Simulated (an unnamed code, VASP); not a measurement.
# TlCl in two plane-wave programs

One calculation is typed for both programs; each brings its own data sets. How far apart do they land? The cell is taken from a series of runs on this material, whose earlier steps may have relaxed, scaled, displaced or heated it; both programs get it as it stands.

Main program and level: unnamed code; plane waves, with VASP 6.6.1 beside it; PBE, spin-orbit coupling.

### 1. Starting point

Symmetry: Pm-3m, No. 221, cubic system. Conventional cell: a = 3.897 Å, b = 3.897 Å, c = 3.897 Å, α = 90.00°, β = 90.00°, γ = 90.00°. Nearest to Tl lie 8 Cl at 3.38 Å. Cl has 8 Tl at 3.38 Å nearest. Farther neighbours and most contacts between anions are not listed.

### 2. VASP: relaxation of cell and atoms, PBE, spin-orbit coupling

The relaxed volume is the usual yardstick between codes: in a stiff, nearly cubic crystal its relative difference is about their pressure difference at one cell divided by the bulk modulus.

Lines of VASP's logs that name or quote its potential files are left out.

The input, INCAR:

```
SYSTEM = TlCl
PREC = Accurate ; ENCUT = 600
EDIFF = 1E-6 ; ISMEAR = 0
SIGMA = 0.01 ; LREAL = .False.
LASPH = .True. ; NELM = 150
ALGO = Normal ; ISIF = 3
LWAVE = .False. ; LCHARG = .False.
LNONCOLLINEAR = .True. ; MAGMOM = 0 0 0 0 0 0
LORBIT = 11 ; LSORBIT = .True.
GGA_COMPAT = .False. ; LORBMOM = .True.
GGA = PE ; IBRION = 2
NSW = 80 ; EDIFFG = -0.001
```

The input, POSCAR:

```
TlCl
1.0
    3.8974446417      0.0000000000      0.0000000000
    0.0000000000      3.8974446417      0.0000000000
    0.0000000000      0.0000000000      3.8974446417
Tl Cl
1 1
Direct
    0.0000000000      0.0000000000      0.0000000000
    0.5000000000      0.5000000000      0.5000000000
```

The input, KPOINTS:

```
Automatic mesh
0
Gamma
  6 6 6
  0 0 0
```

Potentials, in the order of the species: Tl_d and Cl (PBE family, release 64).

Command:

```bash
> mpirun -np 1 vasp_ncl > vasp.out
```

Numbers of over 12 decimals in the logs are rounded to 6 here.

Output:

```text
[banner, memory and clock lines left out]
POSCAR found type information on POSCAR TlCl
 POSCAR found :  2 types and       2 ions
 LDA part: xc-table for (Slater+PW92), standard interpolation
 POSCAR, INCAR and KPOINTS ok, starting setup
 FFT: planning ... GRIDC
 FFT: planning ... GRID_SOFT
 FFT: planning ... GRID
 WAVECAR not read
 entering main loop
N       E                     dE             d eps       ncg     rms          rms(c)
DAV:   1     0.126526709165E+03    0.12653E+03   -0.10659E+04  1136   0.143E+03
DAV:   2     0.827250931440E+00   -0.12570E+03   -0.12152E+03  1356   0.300E+02
DAV:   3    -0.654776375968E+01   -0.73750E+01   -0.73302E+01  1252   0.607E+01
DAV:   4    -0.663195856285E+01   -0.84195E-01   -0.84163E-01  1236   0.744E+00
DAV:   5    -0.663320355381E+01   -0.12450E-02   -0.12450E-02  1288   0.956E-01    0.330E+00
DAV:   6    -0.622048258810E+01    0.41272E+00   -0.67160E-01  1256   0.531E+00    0.221E+00
DAV:   7    -0.619437995332E+01    0.26103E-01   -0.18684E-01  1180   0.225E+00    0.136E+00
DAV:   8    -0.619335607231E+01    0.10239E-02   -0.21973E-02  1200   0.109E+00    0.653E-01
DAV:   9    -0.619317975965E+01    0.17631E-03   -0.12916E-03  1204   0.308E-01    0.174E-01
DAV:  10    -0.619316157087E+01    0.18189E-04   -0.21319E-03  1152   0.267E-01    0.613E-02
DAV:  11    -0.619322307891E+01   -0.61508E-04   -0.41142E-04  1168   0.138E-01    0.155E-02
DAV:  12    -0.619322779136E+01   -0.47124E-05   -0.23125E-05  1196   0.362E-02    0.875E-03
DAV:  13    -0.619322757457E+01    0.21679E-06   -0.27152E-06  1024   0.121E-02
   1 F= -.61932276E+01 E0= -.61932276E+01  d E =-.619323E+01  mag=    -0.0000    -0.0000     0.0000
[...]
2 F= -.61932795E+01 E0= -.61932795E+01  d E =-.519610E-04  mag=    -0.0000     0.0000     0.0000
[...]
3 F= -.61932744E+01 E0= -.61932744E+01  d E =-.467859E-04  mag=     0.0000    -0.0000     0.0000
       N       E                     dE             d eps       ncg     rms          rms(c)
DAV:   1    -0.619369613397E+01   -0.42221E-03   -0.77594E-03  1120   0.767E-01    0.121E-01
DAV:   2    -0.619333977630E+01    0.35636E-03   -0.74693E-04  1132   0.217E-01    0.370E-02
DAV:   3    -0.619329164414E+01    0.48132E-04   -0.17812E-04  1128   0.110E-01    0.275E-02
DAV:   4    -0.619328845272E+01    0.31914E-05   -0.44312E-06  1196   0.175E-02    0.147E-02
DAV:   5    -0.619328723916E+01    0.12136E-05   -0.51314E-07   712   0.583E-03    0.469E-03
DAV:   6    -0.619328696963E+01    0.26952E-06   -0.25030E-07   572   0.374E-03
   4 F= -.61932870E+01 E0= -.61932870E+01  d E =-.593951E-04  mag=    -0.0000     0.0000     0.0000
[... lines that VASP prints between these steps are left out, but for these:]
 ZBRENT: interpolating
 reached required accuracy - stopping structural energy minimisation
```

From OUTCAR (step 2):

```text
 ion  position               nearest neighbor table
   1  0.000  0.000  0.000-   2 3.38   2 3.38   2 3.38   2 3.38   2 3.38   2 3.38   2 3.38   2 3.38

   2  0.500  0.500  0.500-   1 3.38   1 3.38   1 3.38   1 3.38   1 3.38   1 3.38   1 3.38   1 3.38

The overall configuration has the point symmetry O_h .

----------------------------------------------------------------------------------------

  volume of cell :      59.2025

  direct lattice vectors                    reciprocal lattice vectors
     3.897444642  0.000000000  0.000000000     0.256578372  0.000000000  0.000000000
     0.000000000  3.897444642  0.000000000     0.000000000  0.256578372  0.000000000
     0.000000000  0.000000000  3.897444642     0.000000000  0.000000000  0.256578372

 Following reciprocal coordinates:
            Coordinates               Weight
  0.000000  0.000000  0.000000      1.000000
  0.166667  0.000000  0.000000      6.000000
  0.333333  0.000000  0.000000      6.000000
  0.500000  0.000000  0.000000      3.000000
  0.166667  0.166667  0.000000     12.000000
  0.333333  0.166667  0.000000     24.000000
  0.500000  0.166667  0.000000     12.000000
  0.333333  0.333333  0.000000     12.000000
  0.500000  0.333333  0.000000     12.000000
  0.500000  0.500000  0.000000      3.000000
  0.166667  0.166667  0.166667      8.000000
  0.333333  0.166667  0.166667     24.000000
  0.500000  0.166667  0.166667     12.000000
  0.333333  0.333333  0.166667     24.000000
  0.500000  0.333333  0.166667     24.000000
[...]
18       0.4123      1.00000
     19       0.9881      1.00000
     20       0.9881      1.00000
     21       5.3999      0.00000
     22       5.3999      0.00000
     23       6.3849      0.00000
     24       6.3849      0.00000
     25       7.3945      0.00000
     26       7.3945      0.00000
     27      13.1036      0.00000
     28      13.1036      0.00000

 k-point    18 :       0.5000    0.3333    0.3333
  band No.  band energies     occupation
      1     -10.9166      1.00000
      2     -10.9166      1.00000
      3      -8.8012      1.00000
      4      -8.8012      1.00000
      5      -8.7729      1.00000
      6      -8.7729      1.00000
      7      -6.6770      1.00000
      8      -6.6770      1.00000
      9      -6.6029      1.00000
     10      -6.6029      1.00000
     11      -6.5686      1.00000
     12      -6.5686      1.00000
     13      -1.0830      1.00000
     14      -1.0830      1.00000
     15       0.2011      1.00000
     16       0.2011      1.00000
     17       0.5859      1.00000
     18       0.5859      1.00000
     19       0.6284      1.00000
     20       0.6284      1.00000
     21       5.0491      0.00000
     22       5.0491      0.00000
     23       6.0130      0.00000
     24       6.0130      0.00000
     25       7.0823      0.00000
     26       7.0823      0.00000
     27      13.0879      0.00000
     28      13.0879      0.00000

 k-point    19 :       0.5000    0.5000    0.3333
  band No.  band energies     occupation
      1     -10.8779      1.00000
      2     -10.8779      1.00000
      3      -8.8009      1.00000
      4      -8.8009      1.00000
      5      -8.7800      1.00000
      6      -8.7800      1.00000
      7      -6.6985      1.00000
      8      -6.6985      1.00000
      9      -6.5970      1.00000
     10      -6.5970      1.00000
     11      -6.5620      1.00000
     12      -6.5620      1.00000
     13      -0.3493      1.00000
     14      -0.3493      1.00000
     15       0.1408      1.00000
     16       0.1408      1.00000
     17       0.1432      1.00000
     18       0.1432      1.00000
     19       0.6144      1.00000
     20       0.6144      1.00000
     21       4.7584      0.00000
     22       4.7584      0.00000
     23       5.7774      0.00000
     24       5.7774      0.00000
     25       6.1870      0.00000
     26       6.1870      0.00000
     27      13.3798      0.00000
     28      13.3798      0.00000

 k-point    20 :       0.5000    0.5000    0.5000
  band No.  band energies     occupation
      1     -10.8328      1.00000
      2     -10.8328      1.00000
      3      -8.7990      1.00000
      4      -8.7990      1.00000
      5      -8.7990      1.00000
      6      -8.7990      1.00000
      7      -6.7312      1.00000
      8      -6.7312      1.00000
      9      -6.5742      1.00000
     10      -6.5742      1.00000
     11      -6.5742      1.00000
     12      -6.5742      1.00000
     13       0.0186      1.00000
     14       0.0186      1.00000
     15       0.3733      1.00000
     16       0.3733      1.00000
     17       0.4311      1.00000
     18       0.4311      1.00000
     19       0.4311      1.00000
     20       0.4311      1.00000
     21       4.1006      0.00000
     22       4.1006      0.00000
     23       5.2685      0.00000
     24       5.2685      0.00000
     25       5.2685      0.00000
     26       5.2685      0.00000
     27      14.8150      0.00000
     28      14.8151      0.00000

------------------------ aborting loop because EDIFF is reached ----------------------------------------

  FORCE on cell =-STRESS in cart. coord.  units (eV):
  Direction    XX          YY          ZZ          XY          YZ          ZX
  --------------------------------------------------------------------------------------
  augment    79.83199    79.83199    79.83199     0.00000    -0.00000     0.00000
  -------------------------------------------------------------------------------------
  Total        0.0014696      0.0014696      0.0014696      0.0000000     -0.0000000     -0.0000000
  in kB        0.0399346      0.0399346      0.0399346      0.0000000     -0.0000000     -0.0000000
  external PRESSURE =       0.0399346 kB  Pullay stress =       0.0000000 kB

 VOLUME and BASIS-vectors are now :
 -----------------------------------------------------------------------------
  energy-cutoff  :      600.00
  volume of cell :       58.96
      direct lattice vectors                 reciprocal lattice vectors
     3.892134065 -0.000000000  0.000000000     0.256928457 -0.000000000  0.000000000
     0.000000000  3.892134065 -0.000000000     0.000000000  0.256928457 -0.000000000
    -0.000000000  0.000000000  3.892134065    -0.000000000  0.000000000  0.256928457

 POSITION                                       TOTAL-FORCE (eV/Angst)
 -----------------------------------------------------------------------------------
      0.00000      0.00000      0.00000         0.000000     -0.000000      0.000000
      1.94607      1.94607      1.94607        -0.000000      0.000000      0.000000
 -----------------------------------------------------------------------------------
    total drift:                                0.000000     -0.000000     -0.000000

  FREE ENERGIE OF THE ION-ELECTRON SYSTEM (eV)
  ---------------------------------------------------
  free  energy   TOTEN  =        -6.1932869696 eV

  energy  without entropy=       -6.1932869696  energy(sigma->0) =       -6.19328697

 reached required accuracy - stopping structural energy minimisation

 orbital moment (x)

 # of ion     p       d       tot
 ----------------------------------------
  1         0.000  -0.000  -0.000
  2         0.000   0.000   0.000
 ----------------------------------------
            0.000  -0.000  -0.000

 orbital moment (y)

 # of ion     p       d       tot
 ----------------------------------------
  1         0.000  -0.000  -0.000
  2        -0.000   0.000  -0.000
 ----------------------------------------
           -0.000  -0.000  -0.000

 orbital moment (z)

 # of ion     p       d       tot
 ----------------------------------------
  1         0.000   0.000   0.000
  2         0.000   0.000   0.000
 ----------------------------------------
            0.000   0.000   0.000

 Spin-Orbit-Coupling matrix elements

 Ion:    1  E_soc:     -0.3557636
 l=   1
     0.0000000    -0.0110890    -0.0110890
    -0.0110890     0.0000000    -0.0110890
    -0.0110890    -0.0110890     0.0000000
 l=   2
     0.0000000    -0.0095625     0.0000000    -0.0095625    -0.0386424
    -0.0095625     0.0000000    -0.0289818    -0.0095625    -0.0096606
     0.0000000    -0.0289818     0.0000000    -0.0289818     0.0000000
    -0.0095625    -0.0095625    -0.0289818     0.0000000    -0.0096606
    -0.0386424    -0.0096606     0.0000000    -0.0096606     0.0000000
 l=   3
     0.0000000     0.0000000     0.0000000     0.0000000     0.0000000     0.0000000     0.0000000
     0.0000000     0.0000000     0.0000000     0.0000000     0.0000000     0.0000000     0.0000000
     0.0000000     0.0000000     0.0000000     0.0000000     0.0000000     0.0000000     0.0000000
     0.0000000     0.0000000     0.0000000     0.0000000     0.0000000     0.0000000     0.0000000
     0.0000000     0.0000000     0.0000000     0.0000000     0.0000000     0.0000000     0.0000000
     0.0000000     0.0000000     0.0000000     0.0000000     0.0000000     0.0000000     0.0000000
     0.0000000     0.0000000     0.0000000     0.0000000     0.0000000     0.0000000     0.0000000

 Ion:    2  E_soc:     -0.0041042
 l=   1
     0.0000000    -0.0006840    -0.0006840
    -0.0006840     0.0000000    -0.0006840
    -0.0006840    -0.0006840     0.0000000
 l=   2
     0.0000000     0.0000000     0.0000000     0.0000000     0.0000000
     0.0000000     0.0000000     0.0000000     0.0000000     0.0000000
     0.0000000     0.0000000     0.0000000     0.0000000     0.0000000
     0.0000000     0.0000000     0.0000000     0.0000000     0.0000000
     0.0000000     0.0000000     0.0000000     0.0000000     0.0000000
 l=   3
     0.0000000     0.0000000     0.0000000     0.0000000     0.0000000     0.0000000     0.0000000
     0.0000000     0.0000000     0.0000000     0.0000000     0.0000000     0.0000000     0.0000000
     0.0000000     0.0000000     0.0000000     0.0000000     0.0000000     0.0000000     0.0000000
     0.0000000     0.0000000     0.0000000     0.0000000     0.0000000     0.0000000     0.0000000
     0.0000000     0.0000000     0.0000000     0.0000000     0.0000000     0.0000000     0.0000000
     0.0000000     0.0000000     0.0000000     0.0000000     0.0000000     0.0000000     0.0000000
     0.0000000     0.0000000     0.0000000     0.0000000     0.0000000     0.0000000     0.0000000

 total charge
# of ion       s       p       d       tot
------------------------------------------
    1        1.314   0.114   9.669  11.098
    2        1.602   3.493   0.000   5.095
--------------------------------------------------
tot          2.916   3.607   9.669  16.193

 magnetization (x)
# of ion       s       p       d       tot
------------------------------------------
    1        0.000   0.000   0.000   0.000
    2       -0.000  -0.000   0.000  -0.000
--------------------------------------------------
tot         -0.000  -0.000   0.000  -0.000

 magnetization (y)
# of ion       s       p       d       tot
------------------------------------------
    1        0.000   0.000   0.000   0.000
    2        0.000  -0.000   0.000  -0.000
--------------------------------------------------
tot          0.000   0.000   0.000   0.000

 magnetization (z)
# of ion       s       p       d       tot
------------------------------------------
    1       -0.000  -0.000   0.000  -0.000
    2       -0.000  -0.000   0.000  -0.000
--------------------------------------------------
tot         -0.000  -0.000   0.000  -0.000
```

[end of part 1 of 2]

[Lines on the potential files, build, host, timing and source positions are cut from VASP's logs without a mark.]

[Logs are printed without paths, hosts, clocks, repeated set-up lines and the standing remarks that a program may print on its own settings, such as how far it seeks lower states.]

[Hosts, paths, dates, database ids (printed as entryN), source tags and the programs' standing remarks are cut or masked in the printed files.]

[VASP runs that did not converge can be left out without a line of their own.]
